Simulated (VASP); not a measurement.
# How SCF solver and k-mesh change a VASP run on Moissanite 6O SiC, part 4 of 4

How sensitive are energy, pressure and forces of Moissanite 6O SiC to the SCF solver and k-mesh? The series runs use LDA. The start is a cell from a database of measured crystal structures.

VASP 6.6.1; LDA; plane waves and PAW (Si, C).

So far. Step 16 (K-mesh: 10 10 2): Against the run before the energy moves by -0.87 meV an atom while the pressure stays within 0.01 GPa, after 14 cycles in 36 s.

### 17. K-mesh: 12 12 3

INCAR

```
SYSTEM = SiC
PREC = Accurate
ENCUT = 520
EDIFF = 1E-06
NELM = 100
ISMEAR = -1
SIGMA = 0.05
LREAL = .FALSE.
ALGO = Normal
GGA = CA
NBANDS = 36
LORBIT = 11
LWAVE = .FALSE.
LCHARG = .FALSE.
KPAR = 8
ISIF = 2
```

POSCAR

```
SiC
1.0
    1.5389000000     -2.6675000000      0.0000000000
    1.5389000000      2.6675000000      0.0000000000
    0.0000000000      0.0000000000     15.1219000000
Si C
6 6
Direct
    0.1673000000      0.8327000000      0.8580000000
    0.8327000000      0.1673000000      0.3580000000
    0.5007000000      0.4993000000      0.5241000000
    0.4993000000      0.5007000000      0.0241000000
    0.8357000000      0.1643000000      0.6912400000
    0.1643000000      0.8357000000      0.1912400000
    0.4960000000      0.5040000000      0.6503000000
    0.5040000000      0.4960000000      0.1503000000
    0.1600000000      0.8400000000      0.9817000000
    0.8400000000      0.1600000000      0.4817000000
    0.8290000000      0.1710000000      0.8168000000
    0.1710000000      0.8290000000      0.3168000000
```

KPOINTS

```
Automatic mesh
0
Gamma
12 12 3
0 0 0
```

PAW data sets: Si and C (PBE family, release 64).

On the command line:

```bash
$ mpirun -np 8 vasp_std
```

The program printed:

```text
[... set-up lines as in an earlier step ...]
 entering main loop
       N       E                     dE             d eps       ncg     rms          rms(c)
DAV:   1     0.114825176277E+03    0.11483E+03   -0.21778E+04  6192   0.120E+03
DAV:   2    -0.991587985654E+02   -0.21398E+03   -0.20044E+03  8036   0.209E+02
DAV:   3    -0.110835641453E+03   -0.11677E+02   -0.11592E+02  8128   0.467E+01
DAV:   4    -0.111014528270E+03   -0.17889E+00   -0.17850E+00  7912   0.662E+00
[...]
DAV:  12    -0.994588636366E+02    0.78445E-05   -0.10993E-05  7648   0.143E-02    0.136E-02
DAV:  13    -0.994588624611E+02    0.11755E-05   -0.55414E-06  7224   0.871E-03    0.199E-03
DAV:  14    -0.994588624381E+02    0.22997E-07   -0.26855E-07  4392   0.286E-03
   1 F= -.99458862E+02 E0= -.99458862E+02  d E =-.450473E-09
```

Run time: 49 s. Hardware: 8 MPI ranks of Intel Xeon Platinum 8259CL at 2.50GHz (Skylake/Cascade Lake), shared host; peak memory 3.1 GiB.

From OUTCAR (step 17):

```text
  Total       -0.4589292     -3.3383080     -2.3923329      0.0000000      0.0000000      0.0000000
  in kB       -5.9225000    -43.0810030    -30.8731545      0.0000000      0.0000000      0.0000000
  external PRESSURE =     -26.6255525 kB  Pullay stress =       0.0000000 kB

 POSITION                                       TOTAL-FORCE (eV/Angst)
 -----------------------------------------------------------------------------------
      1.53890      1.77495     12.97459         0.000000      0.506362     -0.214404
      1.53890     -1.77495      5.41364         0.000000     -0.506362     -0.214404
      1.53890     -0.00373      7.92539         0.000000     -0.439124      0.090518
      1.53890      0.00373      0.36444         0.000000      0.439124      0.090518
      1.53890     -1.79096     10.45286         0.000000      0.644847      0.222817
      1.53890      1.79096      2.89191         0.000000     -0.644847      0.222817
      1.53890      0.02134      9.83377         0.000000     -0.604394     -0.289451
      1.53890     -0.02134      2.27282         0.000000      0.604394     -0.289451
      1.53890      1.81390     14.84517         0.000000     -0.591750      0.407974
      1.53890     -1.81390      7.28422         0.000000      0.591750      0.407974
      1.53890     -1.75522     12.35157         0.000000     -0.517091     -0.217454
      1.53890      1.75522      4.79062         0.000000      0.517091     -0.217454
 -----------------------------------------------------------------------------------
    total drift:                               -0.000000      0.000000      0.000054

  FREE ENERGIE OF THE ION-ELECTRON SYSTEM (eV)
  ---------------------------------------------------
  free  energy   TOTEN  =       -99.4588624381 eV

  energy  without entropy=      -99.4588624376  energy(sigma->0) =      -99.45886244

[... 1 part as in an earlier step ...]

[... 2 further parts left out ...]
[key lines of the parts left out:]
E-fermi :   8.9760
```

Against the run before the energy moves by -0.03 meV an atom while the pressure stays within 0.01 GPa, after 14 cycles in 49 s.

### 18. K-mesh: 15 15 3

INCAR is that of step 17.

POSCAR is that of step 17.

KPOINTS

```
Automatic mesh
0
Gamma
15 15 3
0 0 0
```

On the command line:

```bash
$ mpirun -np 8 vasp_std
```

The program printed:

```text
[... set-up lines as in an earlier step ...]
 entering main loop
       N       E                     dE             d eps       ncg     rms          rms(c)
DAV:   1     0.113570298393E+03    0.11357E+03   -0.21739E+04  9216   0.120E+03
DAV:   2    -0.993400577672E+02   -0.21291E+03   -0.19976E+03 11980   0.210E+02
DAV:   3    -0.110840615284E+03   -0.11501E+02   -0.11421E+02 12192   0.464E+01
DAV:   4    -0.111014621654E+03   -0.17401E+00   -0.17361E+00 11800   0.655E+00
[...]
DAV:  12    -0.994589187560E+02    0.77227E-05   -0.11072E-05 11524   0.142E-02    0.135E-02
DAV:  13    -0.994589175603E+02    0.11958E-05   -0.53516E-06 10800   0.854E-03    0.189E-03
DAV:  14    -0.994589175449E+02    0.15313E-07   -0.26036E-07  6492   0.274E-03
   1 F= -.99458918E+02 E0= -.99458918E+02  d E =-.344217E-09
```

Elapsed: 70 s, on 8 MPI ranks; peak memory 3.9 GiB; 7.3 min of CPU time.

Parts of OUTCAR (step 18):

```text
  Total       -0.4590458     -3.3385891     -2.3920088      0.0000000      0.0000000      0.0000000
  in kB       -5.9240051    -43.0846297    -30.8689719      0.0000000      0.0000000      0.0000000
  external PRESSURE =     -26.6258689 kB  Pullay stress =       0.0000000 kB

 POSITION                                       TOTAL-FORCE (eV/Angst)
 -----------------------------------------------------------------------------------
      1.53890      1.77495     12.97459         0.000000      0.506359     -0.214384
      1.53890     -1.77495      5.41364         0.000000     -0.506359     -0.214384
      1.53890     -0.00373      7.92539         0.000000     -0.439121      0.090531
      1.53890      0.00373      0.36444         0.000000      0.439121      0.090531
      1.53890     -1.79096     10.45286         0.000000      0.644843      0.222838
      1.53890      1.79096      2.89191         0.000000     -0.644843      0.222838
      1.53890      0.02134      9.83377         0.000000     -0.604403     -0.289475
      1.53890     -0.02134      2.27282         0.000000      0.604403     -0.289475
      1.53890      1.81390     14.84517         0.000000     -0.591759      0.407955
      1.53890     -1.81390      7.28422         0.000000      0.591759      0.407955
      1.53890     -1.75522     12.35157         0.000000     -0.517082     -0.217465
      1.53890      1.75522      4.79062         0.000000      0.517082     -0.217465
 -----------------------------------------------------------------------------------
    total drift:                               -0.000000      0.000000      0.000053

  FREE ENERGIE OF THE ION-ELECTRON SYSTEM (eV)
  ---------------------------------------------------
  free  energy   TOTEN  =       -99.4589175449 eV

  energy  without entropy=      -99.4589175446  energy(sigma->0) =      -99.45891754

[... 1 part as in an earlier step ...]

[... 2 further parts left out ...]
[key lines of the parts left out:]
E-fermi :   8.9760
```

Against the run before the energy stays within 0.01 meV an atom and the pressure within 0.01 GPa, after 14 cycles in 70 s.

### 19. The k-mesh series as a table

This step: convergence of LDA results with the mesh; plane waves and PAW (VASP 6.6.1).

No new run; the numbers come from the runs before.

Differences are taken from the run with 15 15 3. Results of the series, by row:

```
setting     status  energy less the reference (meV/atom)  pressure (GPa)  largest force difference (meV/Å)  gap (eV)  SCF cycles  wall time (s)
  2 2 1  converged                                 598.4          0.8584                               483     1.601          13            3.2
  3 3 1  converged                                 132.1          -1.887                             120.6     2.526          13            3.8
  4 4 1  converged                                 31.89          -2.523                             59.65     1.798          14            6.2
  6 6 1  converged                                 3.343          -2.647                             14.95      1.82          14           11.2
  7 7 2  converged                                0.9092          -2.657                             2.418     1.965          14             21
10 10 2  converged                               0.03833          -2.662                             0.179     1.824          14             36
12 12 3  converged                              0.004592          -2.663                             0.024     1.824          14             49
15 15 3  converged                                     0          -2.663                                 0     1.855          14             70
```

### 20. What came out

```yaml
fewest_scf_cycles: ALGO = Normal; AMIX = 0.8 (14)
most_scf_cycles_among_converged_runs: IMIX = 1, AMIX = 0.2 (34)
spread_of_the_pressure_over_the_scf_solver: 0.0284 GPa
spread_of_the_energy_over_the_scf_solver: 2.5e-4 meV/atom
k_mesh_from_which_the_energy_stays_within_10_mev_atom_of_the_reference: 6 6 1
k_mesh_from_which_the_energy_stays_within_1_mev_atom_of_the_reference: 7 7 2
k_mesh_from_which_the_pressure_stays_within_0p2_gpa_of_the_reference: 4 4 1
spread_of_the_pressure_over_the_k_mesh: 3.52 GPa
spread_of_the_energy_over_the_k_mesh: 598 meV/atom
```

What this shows: All SCF solvers that converged agree within 0.05 meV an atom. No setting beats the 21 s of ALGO = Normal by a fifth or more; the slowest converged run is IMIX = 1, AMIX = 0.2, at 43 s. On a shared host such times are rough. From 7 7 2 on, the energy stays within 1 meV an atom of the reference, at 30 % of its time. The pressure holds within 0.2 GPa from 4 4 1 on. The gap in the table jumps with the points that each mesh happens to hold, and is no measure of convergence. Differences are taken from the run with 15 15 3, which is itself not the exact limit. The runs at 2 2 1; 3 3 1; 4 4 1 are over 30 meV an atom or 2 GPa off and describe the material poorly.

[Lines on the potential files, build, host, timing and source positions are cut from VASP's logs without a mark.]

[Logs are printed without paths, hosts, clocks, repeated set-up lines and the standing remarks that a program may print on its own settings, such as how far it seeks lower states.]

[Hosts, paths, dates, database ids (printed as entryN), source tags and the programs' standing remarks are cut or masked in the printed files.]

[A measured line is paired with the nearest computed mode of its activity, which favours agreement.]

[In band tables of VASP the shares of atoms and orbitals are scaled to a sum of 1 inside the atoms' spheres.]
